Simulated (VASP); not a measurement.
# SrTl (Pm-3m) in VASP: a series of runs

The runs below take SrTl through vibrations by perturbation theory, with PBEsol.

All numbers are computed with VASP 6.6.1; they aren't measurements. Logs are shortened: lines on timing, memory, paths and dates and some standing lists are left out, and cuts for length are marked.

## 1. The cell of the first run

Symmetry: Pm-3m, No. 221, cubic system. The conventional cell has a = 3.999 Å, b = 3.999 Å, c = 3.999 Å, α = 90.00°, β = 90.00°, γ = 90.00°. Sr (site symmetry m-3m) has 8 Tl at 3.46 Å and 6 Sr at 4.00 Å within 4.6 Å. Within 4.6 Å of Tl (site symmetry m-3m) lie 8 Sr at 3.46 Å and 6 Tl at 4.00 Å.

## 2. Vibrations by perturbation theory, PBEsol (volume scaled by 0.985)

Contents of INCAR:

```
SYSTEM = SrTl
PREC     = Accurate       ! precision mode
ENCUT    = 520            ! plane-wave cutoff, eV
EDIFF    = 1E-8           ! SCF threshold, eV
ISMEAR   = -1             ! smearing method
SIGMA    = 0.1            ! smearing width, eV
LREAL    = .FALSE.        ! projectors in reciprocal space
LASPH    = .TRUE.         ! aspherical terms in the spheres
NELM     = 100            ! most SCF steps
ALGO     = Normal         ! electronic algorithm
ISIF     = 2              ! what is computed and relaxed
LWAVE    = .FALSE.        ! write WAVECAR
LCHARG   = .FALSE.        ! write CHGCAR
GGA      = PS             ! functional
NBANDS   = 18             ! bands
IBRION   = 8              ! ionic algorithm
NSW      = 1              ! ionic steps
```

Contents of KPOINTS:

```
regular mesh
0
G
  8 8 8
  0 0 0
```

Contents of POSCAR:

```
SrTl
1.0
    3.9992836490      0.0000000000      0.0000000000
    0.0000000000      3.9992836490      0.0000000000
    0.0000000000      0.0000000000      3.9992836490
Sr Tl
1 1
Direct
    0.0000000000      0.0000000000      0.0000000000
    0.5000000000      0.5000000000      0.5000000000
```

Potentials or basis: VASP PAW PBE potentials, release 64 (Sr_sv, Tl_d).

Started as:

```
$ cat potpaw_PBE.64/Sr_sv/POTCAR potpaw_PBE.64/Tl_d/POTCAR > POTCAR
$ mpirun -np 1 vasp_std > vasp.out
```

OUTCAR:

```text
SYSTEM = SrTl
   PREC = Accurate
   ENCUT = 520
   EDIFF = 1E-8
   ISMEAR = -1
   LREAL = .FALSE.
   LASPH = .TRUE.
   NELM = 100
   ISIF = 2
   GGA = PS
   IBRION = 8
   NSW = 1

 ion  position               nearest neighbor table
   1  0.000  0.000  0.000-   2 3.46   2 3.46   2 3.46   2 3.46   2 3.46   2 3.46   2 3.46   2 3.46

   2  0.500  0.500  0.500-   1 3.46   1 3.46   1 3.46   1 3.46   1 3.46   1 3.46   1 3.46   1 3.46

  LATTYP: Found a simple cubic cell.
 ALAT       =     3.9992836490

  Lattice vectors:

 A1 = (   3.9992836490,   0.0000000000,   0.0000000000)
 A2 = (   0.0000000000,   3.9992836490,   0.0000000000)
 A3 = (   0.0000000000,   0.0000000000,   3.9992836490)

Analysis of symmetry for initial positions (statically):
=====================================================================
 Subroutine PRICEL returns:
 Original cell was already a primitive cell.

 Routine SETGRP: Setting up the symmetry group for a
 simple cubic supercell.

 Subroutine GETGRP returns: Found 48 space group operations
 (whereof 48 operations were pure point group operations)
 out of a pool of 48 trial point group operations.

The static configuration has the point symmetry O_h .

Analysis of symmetry for dynamics (positions and initial velocities):
=====================================================================
 Subroutine PRICEL returns:
 Original cell was already a primitive cell.

 Routine SETGRP: Setting up the symmetry group for a
 simple cubic supercell.

 Subroutine GETGRP returns: Found 48 space group operations
 (whereof 48 operations were pure point group operations)
 out of a pool of 48 trial point group operations.

The dynamic configuration has the point symmetry O_h .

 Subroutine INISYM returns: Found 48 space group operations
 (whereof 48 operations are pure point group operations),
 and found     1 'primitive' translations

----------------------------------------------------------------------------------------

[... 664 lines left out ...]

 VOLUME and BASIS-vectors are now :
 -----------------------------------------------------------------------------
  energy-cutoff  :      520.00
  volume of cell :       63.97
      direct lattice vectors                 reciprocal lattice vectors
     3.999283649  0.000000000  0.000000000     0.250044780  0.000000000  0.000000000
     0.000000000  3.999283649  0.000000000     0.000000000  0.250044780  0.000000000
     0.000000000  0.000000000  3.999283649     0.000000000  0.000000000  0.250044780

 POSITION                                       TOTAL-FORCE (eV/Angst)
 -----------------------------------------------------------------------------------
      0.00000      0.00000      0.00000         0.000000      0.000000      0.000000
      1.99964      1.99964      1.99964         0.000000      0.000000      0.000000
 -----------------------------------------------------------------------------------
    total drift:                                0.000000      0.000000      0.000000

  FREE ENERGIE OF THE ION-ELECTRON SYSTEM (eV)
  ---------------------------------------------------
  free  energy   TOTEN  =        -5.4349093926 eV

  energy  without entropy=       -5.3912038664  energy(sigma->0) =       -5.41305663

[... ionic steps 2 to 3 ...]

--------------------------------------- Ionic step        4  -------------------------------------------

------------------------ aborting loop because EDIFF is reached ----------------------------------------

[... ionic steps 5 to 6 ...]

--------------------------------------- Ionic step        7  -------------------------------------------

 Free energy of the ion-electron system (eV)
  ---------------------------------------------------
  ---------------------------------------------------
  free energy    TOTEN  =        -0.33836972 eV

  energy without entropy =       -0.33836972

------------------------ aborting loop because EDIFF is reached ----------------------------------------

 INTERNAL STRAIN TENSOR  FOR ION    2  DIRECTION 1   (eV/Angst):
 -----------------------------------------------------------------------------
     0.03180  0.00000  0.00000
     0.00000 -0.01216  0.00000
    -0.00000  0.00000 -0.01216

 INTERNAL STRAIN TENSOR FOR ION    2 for displacements in x,y,z  (eV/Angst):
          X           Y           Z          XY          YZ          ZX
  --------------------------------------------------------------------------------
  x     0.00000     0.00000     0.00000     0.00000     0.00000     0.00000
  y     0.00000     0.00000     0.00000     0.00000     0.00000     0.00000
  z     0.00000     0.00000     0.00000     0.00000     0.00000     0.00000

 SECOND DERIVATIVES (NOT SYMMETRIZED)
 ------------------------------------
               1X          1Y          1Z          2X          2Y          2Z
  1X    -2.097705   -0.000000    0.000000    2.097705    0.000000    0.000000
  1Y    -0.000000   -2.097705   -0.000000    0.000000    2.097705    0.000000
  1Z    -0.000000    0.000000   -2.097705    0.000000    0.000000    2.097705
  2X     2.125364   -0.000000    0.000000   -2.125364    0.000000   -0.000000
  2Y    -0.000000    2.125364    0.000000    0.000000   -2.125364   -0.000000
  2Z     0.000000    0.000000    2.125364   -0.000000   -0.000000   -2.125364

 Eigenvectors and eigenvalues of the dynamical matrix
 ----------------------------------------------------

   1 f  =    2.897030 THz    18.202575 2PiTHz   96.634512 cm-1    11.981147 meV
             X         Y         Z           dx          dy          dz
      0.000000  0.000000  0.000000    -0.834967   -0.000000    0.000000
      1.999642  1.999642  1.999642     0.550300    0.000000    0.000000
[... 21 lines left out ...]
   6 f/i=    0.008718 THz     0.054778 2PiTHz    0.290807 cm-1     0.036055 meV
             X         Y         Z           dx          dy          dz
      0.000000  0.000000  0.000000    -0.000000   -0.550300    0.000000
      1.999642  1.999642  1.999642    -0.000000   -0.834967    0.000000

--------------------------------------------------------------------------------------------------------

 ELASTIC MODULI CONTR FROM IONIC RELAXATION (kBar)
 Direction    XX          YY          ZZ          XY          YZ          ZX
 --------------------------------------------------------------------------------
 XX           0.0000      0.0000      0.0000      0.0000      0.0000      0.0000
 YY           0.0000      0.0000      0.0000      0.0000      0.0000      0.0000
 ZZ           0.0000      0.0000      0.0000      0.0000      0.0000      0.0000
 XY           0.0000      0.0000      0.0000      0.0000      0.0000      0.0000
 YZ           0.0000      0.0000      0.0000      0.0000      0.0000      0.0000
 ZX           0.0000      0.0000      0.0000      0.0000      0.0000      0.0000
 --------------------------------------------------------------------------------
```

OSZICAR:

```text
N       E                     dE             d eps       ncg     rms          rms(c)
DAV:   1     0.110079373047E+03    0.11008E+03   -0.11596E+04  1260   0.116E+03
DAV:   2    -0.198962439825E+01   -0.11207E+03   -0.11030E+03  1436   0.255E+02
DAV:   3    -0.549033125870E+01   -0.35007E+01   -0.34776E+01  1986   0.353E+01
DAV:   4    -0.554058957189E+01   -0.50258E-01   -0.50174E-01  1606   0.357E+00
[... 51 lines left out ...]
RMM:  12    -0.338369778697E+00    0.41503E-07    0.15341E-07  6316   0.125E-04    0.200E-05
RMM:  13    -0.338369711461E+00    0.67235E-07    0.16271E-07  6120   0.989E-05    0.164E-05
RMM:  14    -0.338369737248E+00   -0.25787E-07    0.25535E-08  6122   0.820E-05    0.930E-06
RMM:  15    -0.338369725562E+00    0.11686E-07    0.55287E-08  6111   0.723E-05    0.516E-06
RMM:  16    -0.338369723395E+00    0.21666E-08   -0.10764E-08  5644   0.669E-05    0.428E-06
 Linear response finished
```

Run time: 3.3 min. Hardware: 1 thread of Oxide Virtual Turin-like, shared host; peak memory 0.33 GiB.

Results:

- Highest phonon frequency at Γ, LO-TO splitting left out: 97 cm⁻¹

Phonon frequencies in cm⁻¹ (negative: imaginary):
```
              q point     frequencies
(0.000, 0.000, 0.000)  0 0 0 97 97 97
```

Caveat: the cell differs from its parent crystal (volume scaled by 0.985); the PAW data sets were made with another functional, which shifts forces and pressure a little; spin-orbit coupling is left out, which moves the levels of the heavy elements.

## 3. Vibrations by perturbation theory, PBEsol

This run uses another cell than the first one, of 32.47 Å³/atom, 1.015 times its volume.

Contents of INCAR:

```
SYSTEM = SrTl
  PREC = Accurate
  ENCUT = 520
  EDIFF = 1E-8
  ISMEAR = -1
  SIGMA = 0.1
  LREAL = .False.
  LASPH = .True.
  NELM = 60
  ALGO = Normal
  ISIF = 2
  LWAVE = .False.
  LCHARG = .False.
  GGA = PS
  IBRION = 8
  NSW = 1
```

Contents of KPOINTS:

```
regular mesh
0
Gamma
  8 8 8
  0 0 0
```

Contents of POSCAR:

```
SrTl
1.0
    4.0194823939      0.0000000000      0.0000000000
    0.0000000000      4.0194823939      0.0000000000
    0.0000000000      0.0000000000      4.0194823939
Sr Tl
1 1
Direct
    0.0000000000      0.0000000000      0.0000000000
    0.5000000000      0.5000000000      0.5000000000
```

Potentials or basis: VASP PAW PBE potentials, release 64 (Sr_sv, Tl_d).

Started as:

```
$ cat potpaw_PBE.64/Sr_sv/POTCAR potpaw_PBE.64/Tl_d/POTCAR > POTCAR
$ mpirun -np 1 vasp_std > vasp.out
```

OUTCAR:

```text
SYSTEM = SrTl
   PREC = Accurate
   ENCUT = 520
   EDIFF = 1E-8
   ISMEAR = -1
   LREAL = .False.
   LASPH = .True.
   NELM = 60
   ISIF = 2
   GGA = PS
   IBRION = 8
   NSW = 1

 ion  position               nearest neighbor table
   1  0.000  0.000  0.000-   2 3.48   2 3.48   2 3.48   2 3.48   2 3.48   2 3.48   2 3.48   2 3.48

   2  0.500  0.500  0.500-   1 3.48   1 3.48   1 3.48   1 3.48   1 3.48   1 3.48   1 3.48   1 3.48

  LATTYP: Found a simple cubic cell.
 ALAT       =     4.0194823939

  Lattice vectors:

[... 687 lines left out ...]
               1X          1Y          1Z          2X          2Y          2Z
  1X    -1.988162   -0.000000   -0.000000    1.988162    0.000000    0.000000
  1Y    -0.000000   -1.988162   -0.000000    0.000000    1.988162    0.000000
  1Z    -0.000000    0.000000   -1.988162    0.000000   -0.000000    1.988162
  2X     2.018004   -0.000000   -0.000000   -2.018004    0.000000    0.000000
  2Y    -0.000000    2.018004   -0.000000    0.000000   -2.018004    0.000000
  2Z    -0.000000   -0.000000    2.018004    0.000000    0.000000   -2.018004

 Eigenvectors and eigenvalues of the dynamical matrix
 ----------------------------------------------------

   1 f  =    2.821146 THz    17.725784 2PiTHz   94.103305 cm-1    11.667318 meV
             X         Y         Z           dx          dy          dz
      0.000000  0.000000  0.000000    -0.000000    0.801811    0.232139
      2.009741  2.009741  2.009741    -0.000000   -0.528925   -0.153134
[... 21 lines left out ...]
   6 f/i=    0.009659 THz     0.060691 2PiTHz    0.322199 cm-1     0.039948 meV
             X         Y         Z           dx          dy          dz
      0.000000  0.000000  0.000000     0.068215    0.317653    0.444584
      2.009741  2.009741  2.009741     0.103409    0.481538    0.673956

--------------------------------------------------------------------------------------------------------

 ELASTIC MODULI CONTR FROM IONIC RELAXATION (kBar)
 Direction    XX          YY          ZZ          XY          YZ          ZX
 --------------------------------------------------------------------------------
 XX           0.0000      0.0000      0.0000      0.0000      0.0000      0.0000
 YY           0.0000      0.0000      0.0000      0.0000      0.0000      0.0000
 ZZ           0.0000      0.0000      0.0000      0.0000      0.0000      0.0000
 XY           0.0000      0.0000      0.0000      0.0000      0.0000      0.0000
 YZ           0.0000      0.0000      0.0000      0.0000      0.0000      0.0000
 ZX           0.0000      0.0000      0.0000      0.0000      0.0000      0.0000
 --------------------------------------------------------------------------------
```

OSZICAR:

```text
N       E                     dE             d eps       ncg     rms          rms(c)
DAV:   1     0.115035510499E+03    0.11504E+03   -0.11927E+04  1050   0.140E+03
DAV:   2    -0.202210784520E+01   -0.11706E+03   -0.11563E+03  1275   0.283E+02
DAV:   3    -0.545598708818E+01   -0.34339E+01   -0.33979E+01  1615   0.407E+01
DAV:   4    -0.553668711200E+01   -0.80700E-01   -0.80688E-01  1395   0.489E+00
[... 60 lines left out ...]
RMM:  12    -0.338557028704E+00    0.66867E-07    0.23295E-07  4860   0.149E-04    0.943E-06
RMM:  13    -0.338556997310E+00    0.31394E-07    0.12139E-07  4796   0.104E-04    0.906E-06
RMM:  14    -0.338557016920E+00   -0.19610E-07    0.92749E-08  4426   0.808E-05    0.165E-05
RMM:  15    -0.338557002776E+00    0.14144E-07    0.60786E-08  3952   0.663E-05    0.104E-05
RMM:  16    -0.338557004263E+00   -0.14876E-08    0.44087E-08  3203   0.574E-05    0.140E-05
 Linear response finished
```

Wall time 3.4 min (1 thread of Oxide Virtual Turin-like, shared host); peak memory 0.29 GiB.

Results:

| Property | Result |
| --- | --- |
| Highest phonon frequency at Γ, LO-TO splitting left out | 94 cm⁻¹ |

Phonon frequencies in cm⁻¹ (negative: imaginary):
```
              q point     frequencies
(0.000, 0.000, 0.000)  0 0 0 94 94 94
```

Caveat: the PAW data sets were made with another functional, which shifts forces and pressure a little; spin-orbit coupling is left out, which moves the levels of the heavy elements.

## 4. Vibrations by perturbation theory, PBEsol

This run uses another cell than the first one, of 32.47 Å³/atom, 1.015 times its volume.

Contents of INCAR:

```
ALGO = Normal
EDIFF = 1E-8
ENCUT = 520
GGA = PS
IBRION = 8
ISIF = 2
ISMEAR = -1
LASPH = T
LCHARG = T
LREAL = F
LWAVE = F
NBANDS = 18
NELM = 80
NSW = 1
PREC = Accurate
SIGMA = 0.1
```

Contents of KPOINTS:

```
k-points
0
Gamma
  8 8 8
```

POSCAR is that of step 3.

Potentials or basis: VASP PAW PBE potentials, release 64 (Sr_sv, Tl_d).

Started as:

```
$ cat potpaw_PBE.64/Sr_sv/POTCAR potpaw_PBE.64/Tl_d/POTCAR > POTCAR
$ mpirun -np 1 vasp_std > vasp.out
```

OUTCAR:

```text
EDIFF = 1E-8
   ENCUT = 520
   GGA = PS
   IBRION = 8
   ISIF = 2
   ISMEAR = -1
   LASPH = T
   LREAL = F
   NELM = 80
   NSW = 1
   PREC = Accurate

 ion  position               nearest neighbor table
   1  0.000  0.000  0.000-   2 3.48   2 3.48   2 3.48   2 3.48   2 3.48   2 3.48   2 3.48   2 3.48

   2  0.500  0.500  0.500-   1 3.48   1 3.48   1 3.48   1 3.48   1 3.48   1 3.48   1 3.48   1 3.48

  LATTYP: Found a simple cubic cell.
 ALAT       =     4.0194823939

  Lattice vectors:

[... 760 lines left out ...]
  1X    -1.988490   -0.000000    0.000000    1.988490    0.000000    0.000000
  1Y    -0.000000   -1.988490   -0.000000    0.000000    1.988490    0.000000
  1Z    -0.000000   -0.000000   -1.988490    0.000000    0.000000    1.988490
  2X     2.018228   -0.000000   -0.000000   -2.018228    0.000000    0.000000
  2Y    -0.000000    2.018228   -0.000000    0.000000   -2.018228    0.000000
  2Z     0.000000    0.000000    2.018228   -0.000000   -0.000000   -2.018228

 Eigenvectors and eigenvalues of the dynamical matrix
 ----------------------------------------------------

   1 f  =    2.821355 THz    17.727099 2PiTHz   94.110289 cm-1    11.668184 meV
             X         Y         Z           dx          dy          dz
      0.000000  0.000000  0.000000     0.000000   -0.590254   -0.590254
      2.009741  2.009741  2.009741    -0.000000    0.389358    0.389358
[... 21 lines left out ...]
   6 f/i=    0.009625 THz     0.060476 2PiTHz    0.321057 cm-1     0.039806 meV
             X         Y         Z           dx          dy          dz
      0.000000  0.000000  0.000000    -0.004498   -0.252475   -0.489322
      2.009741  2.009741  2.009741    -0.006819   -0.382743   -0.741796

--------------------------------------------------------------------------------------------------------

 ELASTIC MODULI CONTR FROM IONIC RELAXATION (kBar)
 Direction    XX          YY          ZZ          XY          YZ          ZX
 --------------------------------------------------------------------------------
 XX           0.0000      0.0000      0.0000      0.0000      0.0000      0.0000
 YY           0.0000      0.0000      0.0000      0.0000      0.0000      0.0000
 ZZ           0.0000      0.0000      0.0000      0.0000      0.0000      0.0000
 XY           0.0000      0.0000      0.0000      0.0000      0.0000      0.0000
 YZ           0.0000      0.0000      0.0000      0.0000      0.0000      0.0000
 ZX           0.0000      0.0000      0.0000      0.0000      0.0000      0.0000
 --------------------------------------------------------------------------------
```

OSZICAR:

```text
N       E                     dE             d eps       ncg     rms          rms(c)
DAV:   1     0.110143344454E+03    0.11014E+03   -0.11796E+04  1260   0.117E+03
[... 58 lines left out ...]
RMM:   9    -0.338557210001E+00    0.35945E-06    0.20865E-07  6065   0.492E-04    0.131E-04
RMM:  10    -0.338557226770E+00   -0.16768E-07    0.12985E-07  6208   0.294E-04    0.304E-05
RMM:  11    -0.338557062227E+00    0.16454E-06    0.29010E-07  6318   0.194E-04    0.169E-05
RMM:  12    -0.338557039135E+00    0.23093E-07   -0.35764E-08  6302   0.143E-04    0.900E-06
RMM:  13    -0.338557000065E+00    0.39070E-07    0.50775E-08  6186   0.117E-04    0.590E-06
RMM:  14    -0.338557013440E+00   -0.13376E-07   -0.26083E-08  6205   0.102E-04    0.917E-06
RMM:  15    -0.338557005723E+00    0.77169E-08   -0.69183E-09  5899   0.935E-05    0.689E-06
 Linear response finished
```

Wall time 9.1 min (1 thread of Oxide Virtual Turin-like, shared host); peak memory 0.31 GiB.

Results:

```
Highest phonon frequency at Γ, LO-TO splitting left out : 94 cm⁻¹
```

Phonon frequencies in cm⁻¹ (negative: imaginary):
| q point | frequencies |
| --- | --- |
| (0.000, 0.000, 0.000) | 0 0 0 94 94 94 |

Caveat: the PAW data sets were made with another functional, which shifts forces and pressure a little; spin-orbit coupling is left out, which moves the levels of the heavy elements.

(Part 1 of 2 ends here.)
